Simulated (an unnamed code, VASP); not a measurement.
# Cross-check of Sn11Ge5Te16 (Sn0.7Ge0.3Te, rock-salt cubic) between VASP and the unnamed code, part 2 of 2

Aim: how closely do two programs agree when they are given the same cell, functional and k mesh? The cell is invented: As first built, before any earlier steps moved the atoms or strained the cell (in the runner's words): 1x2x2 conventional cells of the SnTe type (32 atoms: 5 Ge, 11 Sn, 16 Te); Sn/Ge share their sites, one random draw; start lattice by linear mixing of the end members' cells; atoms moved at random by 0.02 A. It may not be a known or stable phase. Of the first pair: The structure shown is the start of the unnamed-code relaxation below; VASP solves that cell, so the two are compared at the walk's first step.

VASP 6.6.1 and the unnamed code.

So far: Set-up; the unnamed code: relaxation, PBE; VASP: single point, PBE, start cell, pair 1.

### Step 4. Side by side

Known differences besides the potentials themselves: the data sets hold 480 valence electrons in the unnamed code (on its default PAW (the set named soft_2) files) and 320 in VASP; the cutoff is 420 eV in the unnamed code and 410 eV in VASP (PREC = Accurate, projectors in real space). Total energies have different zeros and are not compared.

Forces on 10 of the 32 atoms, those with the largest forces and the largest differences (eV/Å; atoms numbered as in POSCAR):

```csv
atom,"unnamed code x, y, z","VASP x, y, z"
Ge2,"0.007, -0.097, 0.078","0.007, -0.109, 0.091"
Ge4,"-0.031, 0.046, -0.009","-0.022, 0.057, -0.019"
Te22,"-0.040, -0.118, 0.047","-0.051, -0.127, 0.058"
Te24,"0.073, 0.397, 0.406","0.074, 0.397, 0.413"
Te25,"0.001, 0.004, 0.555","0.003, 0.001, 0.561"
Te26,"-0.008, -0.400, 0.329","-0.008, -0.401, 0.325"
Te27,"-0.001, 0.391, 0.464","-0.005, 0.398, 0.464"
Te29,"0.018, 0.430, -0.410","0.009, 0.443, -0.416"
Te31,"0.043, -0.426, -0.454","0.043, -0.433, -0.460"
Te32,"-0.029, -0.375, -0.364","-0.025, -0.374, -0.371"
```

The forces differ by 6.0 meV/Å r.m.s., which is 2.9 % of the r.m.s. force of 0.208 eV/Å (both taken over all components).

### Step 5. The unnamed code: relaxation, PBE

This run makes the geometry at which the two programs are then compared. The cell compared in this pair holds 1027.54 Å³, against 960.16 Å³ for the pair before.

The structure compared here is the end of the unnamed-code relaxation.

This is the run of step 2 again, met here at its other cell.

### Step 6. VASP: single point, PBE, relaxed cell, pair 2

The same cell, functional, mesh and smearing now go to VASP, with its own data sets.

INCAR

```
SYSTEM = Sn11Ge5Te16
PREC = Accurate
ENCUT = 500
EDIFF = 1E-06
NELM = 120
ISMEAR = 1
SIGMA = 0.15
LREAL = Auto
ALGO = Normal
GGA = PE
NBANDS = 188
LORBIT = 11
LWAVE = .FALSE.
LCHARG = .FALSE.
ISIF = 2
ISYM = 0
LASPH = .TRUE.
GGA_COMPAT = .FALSE.
EFERMI = MIDGAP
KPAR = 4
```

POSCAR

```
Sn11Ge5Te16
1.0
    6.3673550000      0.0630060000      0.0640600000
    0.1260110000     12.7065870000      0.1673810000
    0.1281190000      0.1673810000     12.7048700000
Ge Sn Te
5 11 16
Direct
    0.9638700000      0.2430600000      0.7385000000
    0.9780700000      0.7361400000      0.2426000000
    0.4653900000      0.4909300000      0.2429500000
    0.9762100000      0.4909400000      0.4914800000
    0.5513500000      0.7367300000      0.4882400000
    0.9908700000      0.9964700000      0.9976700000
    0.9856700000      0.2422400000      0.2421600000
    0.4979900000      0.9885000000      0.2498900000
    0.4947600000      0.2461900000      0.9960600000
    0.9890400000      0.9890600000      0.4968500000
    0.4868300000      0.9985100000      0.7476700000
    0.4881300000      0.2435100000      0.4971400000
    0.9887300000      0.4956400000      0.9937000000
    0.4935200000      0.7456300000      0.9947900000
    0.9884900000      0.7420400000      0.7404200000
    0.5002000000      0.4990300000      0.7409300000
    0.5056500000      0.0036600000      0.0075100000
    0.4978100000      0.2633100000      0.2549500000
    0.0073800000      0.0001000000      0.2551000000
    0.0063200000      0.2539900000      0.0010700000
    0.5007300000      0.0036200000      0.5060000000
    0.5173000000      0.2568500000      0.7533700000
    0.9987500000      0.0162300000      0.7541600000
    0.9972600000      0.2641500000      0.5117200000
    0.5002000000      0.5038900000      0.0158800000
    0.5321600000      0.7465600000      0.2644200000
    0.0138400000      0.5092200000      0.2631500000
    0.0025000000      0.7526500000      0.0164600000
    0.5321400000      0.5131200000      0.4995000000
    0.5007800000      0.7560900000      0.7543100000
    0.0105800000      0.5019500000      0.7515000000
    0.0056100000      0.7491700000      0.5011900000
```

KPOINTS

```
Points of the shifted mesh
16
Reciprocal
 0.1250000000  0.2500000000  0.2500000000 1
 0.1250000000  0.2500000000  0.7500000000 1
 0.1250000000  0.7500000000  0.2500000000 1
 0.1250000000  0.7500000000  0.7500000000 1
 0.3750000000  0.2500000000  0.2500000000 1
 0.3750000000  0.2500000000  0.7500000000 1
 0.3750000000  0.7500000000  0.2500000000 1
 0.3750000000  0.7500000000  0.7500000000 1
 0.6250000000  0.2500000000  0.2500000000 1
 0.6250000000  0.2500000000  0.7500000000 1
 0.6250000000  0.7500000000  0.2500000000 1
 0.6250000000  0.7500000000  0.7500000000 1
 0.8750000000  0.2500000000  0.2500000000 1
 0.8750000000  0.2500000000  0.7500000000 1
 0.8750000000  0.7500000000  0.2500000000 1
 0.8750000000  0.7500000000  0.7500000000 1
```

Potentials, in the order of the species: Ge_d, Sn_d and Te (PBE family, release 64).

Started as:

```
$ mpirun -np 4 vasp_std
```

Numbers of over 12 decimals in the logs are rounded to 6 here.

What it wrote:

```text
[... set-up lines as in an earlier step ...]
 entering main loop
       N       E                     dE             d eps       ncg     rms          rms(c)
DAV:   1     0.426770311937E+04    0.42677E+04   -0.12562E+05  7240   0.236E+03
DAV:   2     0.849951732910E+03   -0.34178E+04   -0.33172E+04  6016   0.722E+02
DAV:   3    -0.900049775134E+01   -0.85895E+03   -0.81532E+03  6648   0.251E+02
DAV:   4    -0.116858778368E+03   -0.10786E+03   -0.10384E+03  7056   0.862E+01
[...]
DAV:  13    -0.122145132970E+03   -0.87610E-05   -0.26209E-05  6656   0.162E-02    0.179E-02
DAV:  14    -0.122145134105E+03   -0.11354E-05   -0.10568E-05  5880   0.979E-03    0.498E-03
DAV:  15    -0.122145134567E+03   -0.46189E-06   -0.69368E-07  3768   0.349E-03
   1 F= -.12214513E+03 E0= -.12214820E+03  d E =0.919281E-02
```

Hardware: 4 MPI ranks of Intel Xeon Platinum 8375C at 2.90GHz (Ice Lake), shared host.

OUTCAR, selected parts (step 6):

```text
  Total       -0.0656098     -0.0504923     -0.0414231     -0.0022544     -0.0812829     -0.0417853
  in kB       -0.1023015     -0.0787296     -0.0645886     -0.0035152     -0.1267396     -0.0651533
  external PRESSURE =      -0.0818732 kB  Pullay stress =       0.0000000 kB

 POSITION                                       TOTAL-FORCE (eV/Angst)
 -----------------------------------------------------------------------------------
      6.26255      3.27280      9.48498         0.005940     -0.001855      0.003936
      6.35156      9.45606      3.26807         0.007768      0.002279      0.008293
      3.05629      6.30803      3.19863        -0.002646      0.002572      0.001882
      6.34071      6.38194      6.38890         0.011126      0.003539      0.002532
      3.66603      9.47778      6.36166        -0.009875      0.005339      0.004213
      6.56261     12.89115     12.90553         0.001316     -0.002611     -0.007041
      6.33766      3.18068      3.18030         0.001287      0.004984      0.003394
      3.32746     12.63366      3.37218        -0.000026      0.001053      0.004116
      3.30895      3.32613     12.72771        -0.004600      0.000070     -0.000656
      6.48586     12.71306      6.54132         0.005522      0.006285      0.003655
      3.32143     12.84347      9.69737         0.003826      0.003627      0.002344
      3.20248      3.20815      6.38813         0.005248      0.011469     -0.004875
      6.48536      6.52652     12.77113         0.002694     -0.006035      0.004948
      3.36383      9.67202     12.79510        -0.009496     -0.000843      0.008810
[...]
-----------------------------------------------------------------------------------
    total drift:                               -0.000492      0.007241      0.015856

  FREE ENERGIE OF THE ION-ELECTRON SYSTEM (eV)
  ---------------------------------------------------
  free  energy   TOTEN  =      -122.1451345670 eV

  energy  without entropy=     -122.1543273767  energy(sigma->0) =     -122.14819884

[... 1 part as in an earlier step ...]

[... 2 further parts left out ...]
[key lines of the parts left out:]
E-fermi :   5.7321
```

The run ends at a pressure of -0.01 GPa, with forces up to 0.016 eV/Å.

### Step 7. Differences

What differs besides the data sets and the points named for the pairs above, as far as they apply: the data sets hold 480 valence electrons in the unnamed code (on its default PAW (the set named soft_2) files) and 320 in VASP; the cutoff is 420 eV in the unnamed code and 500 eV in VASP (PREC = Accurate, projectors in real space); the unnamed code's pressure holds a Pulay correction, VASP's none. Total energies have different zeros and are not compared.

Compared:

```csv
quantity,unnamed code,VASP,difference
pressure (GPa),0.00,-0.01,+0.01
gap on the k mesh (eV),0.865,0.863,+0.003
```

The largest component of a force difference here is 11 meV/Å. A gap on the mesh is an upper bound, since the band edges may lie between its points.

### Step 8. Summary of results

```
r.m.s. force difference (single point, PBE, start cell, pair 1)           : 2.9 % of the r.m.s. force
difference in gap on the k mesh (single point, PBE, relaxed cell, pair 2) : 0.0026 eV
```

In words: The r.m.s. force difference is 2.9 % of the r.m.s. force (single point, PBE, start cell, pair 1), at about the 3 % picked in this series as the mark of a large difference. The data sets hold unlike numbers of valence electrons (480 in the unnamed code and 320 in VASP), so part of the differences may come from the potentials. Such differences can come from data sets, numerical settings and the points named under the comparisons, not from the functional's error against experiment.

[Lines on the potential files, build, host, timing and source positions are cut from VASP's logs without a mark.]

[Logs are printed without paths, hosts, clocks, repeated set-up lines and the standing remarks that a program may print on its own settings, such as how far it seeks lower states.]

[Hosts, paths, dates, database ids (printed as entryN), source tags and the programs' standing remarks are cut or masked in the printed files.]

[VASP runs that did not converge can be left out without a line of their own.]
